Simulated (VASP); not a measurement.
# TiPd (P4/mmm) in VASP: single point with r2SCAN

Aim: the single point of TiPd with r2SCAN.

Everything below comes from runs of VASP 6.6.1. Logs are shortened: lines on timing, memory, paths and dates and some standing lists are left out, and cuts for length are marked.

### Step 1. Starting point

Symmetry: P4/mmm, No. 123, tetragonal system. Conventional cell: a = 2.815 Å, b = 2.815 Å, c = 3.866 Å, α = 90.00°, β = 90.00°, γ = 90.00°. Ti (site symmetry 4/mmm) is surrounded by 8 Pd at 2.77 Å and 4 Ti at 2.81 Å. Around Pd (site symmetry 4/mmm) lie 8 Ti at 2.77 Å and 4 Pd at 2.81 Å.

The cell comes from a database or a generator and needn't be the stable form of this composition.

### Step 2. Single point, r2SCAN

File POSCAR:

```
TiPd
1.0
    2.8147090400      0.0000000000      0.0000000000
    0.0000000000      2.8147090400      0.0000000000
    0.0000000000      0.0000000000      3.8657642400
Ti Pd
1 1
Direct
    0.0000000000      0.0000000000      0.0000000000
    0.5000000000      0.5000000000      0.5000000000
```

File INCAR.step1:

```
PREC = Accurate ; ENCUT = 520
ISMEAR = 0 ; SIGMA = 0.15
LREAL = F ; LASPH = T
NELM = 100 ; NBANDS = 18
GGA = PE ; ALGO = Normal
EDIFF = 1E-4 ; LWAVE = T
LCHARG = F
```

File INCAR.step2:

```
PREC = Accurate ; ENCUT = 520
EDIFF = 1E-7 ; ISMEAR = 0
SIGMA = 0.15 ; LREAL = F
LASPH = T ; NELM = 100
ALGO = Normal ; ISIF = 2
LWAVE = F ; LCHARG = F
METAGGA = R2SCAN ; LMIXTAU = T
NBANDS = 18 ; ISTART = 1
```

File KPOINTS:

```
Automatic mesh
0
Gamma
  16 16 12
```

Potentials or basis: VASP PAW PBE potentials, release 64 (Ti_sv, Pd).

Launch:

```bash
$ cat potpaw_PBE.64/Ti_sv/POTCAR potpaw_PBE.64/Pd/POTCAR > POTCAR
$ cp INCAR.step1 INCAR
$ mpirun -np 1 vasp_std > vasp.out
$ cp INCAR.step2 INCAR
$ mpirun -np 1 vasp_std > vasp.out
```

OUTCAR:

```text
PREC = Accurate
   ENCUT = 520
   EDIFF = 1E-7
   ISMEAR = 0
   LREAL = F
   LASPH = T
   NELM = 100
   ISIF = 2
   METAGGA = R2SCAN
   ISTART = 1

 ion  position               nearest neighbor table
   1  0.000  0.000  0.000-   2 2.77   2 2.77   2 2.77   2 2.77   2 2.77   2 2.77   2 2.77   2 2.77

   2  0.500  0.500  0.500-   1 2.77   1 2.77   1 2.77   1 2.77   1 2.77   1 2.77   1 2.77   1 2.77

  LATTYP: Found a simple tetragonal cell.
 ALAT       =     2.8147090400
 C/A-ratio  =     1.3734152216

  Lattice vectors:

 A1 = (   2.8147090400,   0.0000000000,   0.0000000000)
 A2 = (   0.0000000000,   2.8147090400,   0.0000000000)
 A3 = (   0.0000000000,   0.0000000000,   3.8657642400)

Analysis of symmetry for initial positions (statically):
=====================================================================
 Subroutine PRICEL returns:
 Original cell was already a primitive cell.

 Routine SETGRP: Setting up the symmetry group for a
 simple tetragonal supercell.

 Subroutine GETGRP returns: Found 16 space group operations
 (whereof 16 operations were pure point group operations)
 out of a pool of 16 trial point group operations.

The static configuration has the point symmetry D_4h.

Analysis of symmetry for dynamics (positions and initial velocities):
=====================================================================
 Subroutine PRICEL returns:
 Original cell was already a primitive cell.

 Routine SETGRP: Setting up the symmetry group for a
 simple tetragonal supercell.

 Subroutine GETGRP returns: Found 16 space group operations
 (whereof 16 operations were pure point group operations)
 out of a pool of 16 trial point group operations.

The dynamic configuration has the point symmetry D_4h.

 Subroutine INISYM returns: Found 16 space group operations
 (whereof 16 operations are pure point group operations),
 and found     1 'primitive' translations

----------------------------------------------------------------------------------------

                                     Primitive cell

  volume of cell :      30.6269

  direct lattice vectors                    reciprocal lattice vectors
     2.814709040  0.000000000  0.000000000     0.355276508  0.000000000  0.000000000
[... 75 lines left out ...]
   NGXF,Y,Z  is equivalent  to a cutoff of  28.35, 28.35, 25.80 a.u.
 SYSTEM =  unknown system
   PREC   = accura    normal or accurate (medium, high low for compatibility)
   ISTART =      1    job   : 0-new  1-cont  2-samecut
   ICHARG =      0    charge: 1-file 2-atom 10-const
   ISPIN  =      1    spin polarized calculation?
   LNONCOLLINEAR =      F non collinear calculations
   LSORBIT =      F    spin-orbit coupling
   LASPH  =      T    aspherical Exc in radial PAW
   ENCUT  =  520.0 eV  38.22 Ry    6.18 a.u.   5.23  5.23  7.19*2*pi/ulx,y,z
   NELM   =    100;   NELMIN=  2; NELMDL=  0     # of ELM steps
   EDIFF  = 0.1E-06   stopping-criterion for ELM
   LREAL  =      F    real-space projection
   EDIFFG = 0.1E-05   stopping-criterion for IOM
   NSW    =      0    number of steps for IOM
   IBRION =     -1    ionic relax: 0-MD 1-quasi-New 2-CG
   NFREE  =      0    steps in history (QN), initial steepest desc. (CG)
   ISIF   =      2    stress and relaxation
   ISYM   =      2    0-nonsym 1-usesym 2-fastsym
   POTIM  = 0.5000    time-step for ionic-motion
   TEBEG  =    0.0;   TEEND  =   0.0 temperature during run
   PSTRESS=    0.0 pullay stress
   NELECT =      22.0000    total number of electrons
   NUPDOWN=      -1.0000    fix difference up-down
   EMIN   =  10.00;   EMAX   =-10.00  energy-range for DOS
   EFERMI =   0.00;   METHOD = LEGACY
   ISMEAR =     0;   SIGMA  =   0.15  broadening in eV -4-tet -1-fermi 0-gaus
   EFERMI_NEDOS =   21; number of points for ismear=-14 and -15
   IALGO  =     38    algorithm
   IMIX   =      4    mixing-type and parameters
     AMIX     =   0.40;   BMIX     =  1.00
     AMIX_MAG =   1.60;   BMIX_MAG =  1.00
  volume/ion in A,a.u.               =      15.31       103.34
  Fermi-wavevector in a.u.,A,eV,Ry     =   1.466161  2.770642 29.247457  2.149627
  Thomas-Fermi vector in A             =   2.581931
   LORBIT       =      0    0 simple, 1 ext, 2 COOP (PROOUT), +10 PAW based schemes
   METAGGA = R2SCAN    functional components
   LHFCALC =     F    Hartree Fock is set to
   AEXX    =    0.0000 exact exchange contribution
   IVDW    =     0    specifies the selected vdW correction
   LEPSILON=     F    determine dielectric tensor
   LRPA    =     F    only Hartree local field effects (RPA)
 non-spin polarized calculation
 Gauss-broadening in eV      SIGMA  =   0.15
  energy-cutoff  :      520.00
  volume of cell :       30.63
 maximum number of plane-waves:       848
 NGX is ok and might be reduce to    24
   NGX = 11   NGY = 11   NGZ = 15

 number of electron      21.9999999 magnetization

 Free energy of the ion-electron system (eV)
  ---------------------------------------------------
  ext. energy  EPLUGINS =         0.00000000
  ---------------------------------------------------
  free energy    TOTEN  =       -36.98312471 eV

  energy without entropy =      -36.95810516  energy(sigma->0) =      -36.97061493

 E-fermi :  10.0364     XC(G=0): -13.5956

 val. band max:       10.0301968268   @ k =   0.4375   0.0625   0.2500
 cond. band min:      10.0372216537   @ k =   0.5000   0.2500   0.4167
 fundamental gap:      0.0070248269
 Fermi energy:        10.0363727404

 k-point     1 :       0.0000    0.0000    0.0000
  band No.  band energies     occupation
      1     -49.4342      2.00000
      2     -24.6982      2.00000
      3     -24.3443      2.00000
      4     -24.3443      2.00000
      5       2.3668      2.00000
      6       4.4140      2.00000
[... 481 lines left out ...]
      5       5.4659      2.00000
      6       5.5098      2.00000
[... 10 lines left out ...]
     17      22.4167      0.00000
     18      22.5920      0.00000

 [... further k-points ...]
[... 5 lines left out ...]
  --------------------------------------------------------------------------------------
  -------------------------------------------------------------------------------------
  Total        0.1282834      0.1282834     -0.0192126      0.0000000      0.0000000     -0.0000000
  in kB        6.7108657      6.7108657     -1.0050665      0.0000000      0.0000000     -0.0000000
  external PRESSURE =       4.1388883 kB  Pullay stress =       0.0000000 kB

 VOLUME and BASIS-vectors are now :
 -----------------------------------------------------------------------------
  energy-cutoff  :      520.00
  volume of cell :       30.63
      direct lattice vectors                 reciprocal lattice vectors
     2.814709040  0.000000000  0.000000000     0.355276508  0.000000000  0.000000000
     0.000000000  2.814709040  0.000000000     0.000000000  0.355276508  0.000000000
     0.000000000  0.000000000  3.865764240     0.000000000  0.000000000  0.258681062

 POSITION                                       TOTAL-FORCE (eV/Angst)
 -----------------------------------------------------------------------------------
      0.00000      0.00000      0.00000         0.000000      0.000000      0.000000
      1.40735      1.40735      1.93288         0.000000      0.000000      0.000000
 -----------------------------------------------------------------------------------
    total drift:                                0.000000      0.000000     -0.000000

  FREE ENERGIE OF THE ION-ELECTRON SYSTEM (eV)
  ---------------------------------------------------
  free  energy   TOTEN  =       -36.9831247052 eV

  energy  without entropy=      -36.9581051604  energy(sigma->0) =      -36.97061493
```

OUTCAR.step1:

```text
PREC = Accurate
   ENCUT = 520
   ISMEAR = 0
   LREAL = F
   LASPH = T
[... 728 lines left out ...]
 -----------------------------------------------------------------------------------
      0.00000      0.00000      0.00000         0.000000      0.000000      0.000000
      1.40735      1.40735      1.93288         0.000000      0.000000      0.000000
 -----------------------------------------------------------------------------------
    total drift:                                0.000000      0.000000     -0.000000

  FREE ENERGIE OF THE ION-ELECTRON SYSTEM (eV)
  ---------------------------------------------------
  free  energy   TOTEN  =       -14.1184610417 eV

  energy  without entropy=      -14.0920563231  energy(sigma->0) =      -14.10525868
```

OSZICAR.step1:

```text
N       E                     dE             d eps       ncg     rms          rms(c)
DAV:   1     0.183161363682E+03    0.18316E+03   -0.11366E+04 11340   0.140E+03
DAV:   2    -0.626944600727E+01   -0.18943E+03   -0.18352E+03 11794   0.359E+02
DAV:   3    -0.155859589886E+02   -0.93165E+01   -0.91893E+01 14622   0.808E+01
DAV:   4    -0.158168333214E+02   -0.23087E+00   -0.22963E+00 13304   0.111E+01
DAV:   5    -0.158236650252E+02   -0.68317E-02   -0.68300E-02 13810   0.181E+00    0.109E+01
DAV:   6    -0.143944864923E+02    0.14292E+01   -0.72563E+00 12096   0.258E+01    0.532E+00
DAV:   7    -0.143047674637E+02    0.89719E-01   -0.38013E+00 12300   0.155E+01    0.363E+00
DAV:   8    -0.141165527383E+02    0.18821E+00   -0.70459E-01 13122   0.728E+00    0.117E+00
DAV:   9    -0.141198747539E+02   -0.33220E-02   -0.41353E-02 13112   0.192E+00    0.504E-01
DAV:  10    -0.141183795795E+02    0.14952E-02   -0.12503E-02 13062   0.909E-01    0.971E-02
DAV:  11    -0.141184967549E+02   -0.11718E-03   -0.54634E-04 13646   0.206E-01    0.318E-02
DAV:  12    -0.141184610417E+02    0.35713E-04   -0.86495E-05  7122   0.875E-02
   1 F= -.14118461E+02 E0= -.14105259E+02  d E =-.264047E-01
```

Run time: 9.1 min. Hardware: 1 thread of Intel Xeon Platinum 8259CL at 2.50GHz (Skylake/Cascade Lake), shared host; peak memory 0.31 GiB.

What came out:

| Property | Result |
| --- | --- |
| Free energy | -36.9831 eV |
| Pressure | 0.4 GPa |
| Band gap on the k mesh | none (metal or under the smearing width) |

Stress tensor (GPa, compression positive):
```
 0.67  0.00  0.00
 0.00  0.67  0.00
 0.00  0.00 -0.10
```

Levels at points of the mesh, in eV from the Fermi level:
| k point | band 7 | band 8 | band 9 | band 10 | band 11 | band 12 | band 13 | band 14 | band 15 | band 16 |
| --- | --- | --- | --- | --- | --- | --- | --- | --- | --- | --- |
| (0.00, 0.00, 0.00) | -5.42 | -3.08 | -3.08 | -2.01 | -0.48 | 0.74 | 2.83 | 2.83 | 3.18 | 3.22 |
| (0.50, 0.00, 0.00) | -4.26 | -3.09 | -2.78 | -2.56 | -0.86 | -0.42 | 1.21 | 1.54 | 2.29 | 4.85 |
| (0.50, 0.50, 0.00) | -5.10 | -5.04 | -0.95 | 0.49 | 2.37 | 2.37 | 2.57 | 2.57 | 2.75 | 3.93 |
| (0.00, 0.00, 0.50) | -4.47 | -2.81 | -2.81 | -2.81 | -1.95 | -1.13 | 1.24 | 1.80 | 1.80 | 3.09 |
| (0.50, 0.00, 0.50) | -3.37 | -3.35 | -3.02 | 0.02 | 0.07 | 0.22 | 0.34 | 2.37 | 2.82 | 3.01 |
| (0.50, 0.50, 0.50) | -4.48 | -2.56 | -2.30 | -1.11 | -1.11 | -0.95 | 2.26 | 3.94 | 8.78 | 8.78 |

Caveat: the PAW data sets were made with another functional, which shifts forces and pressure a little.
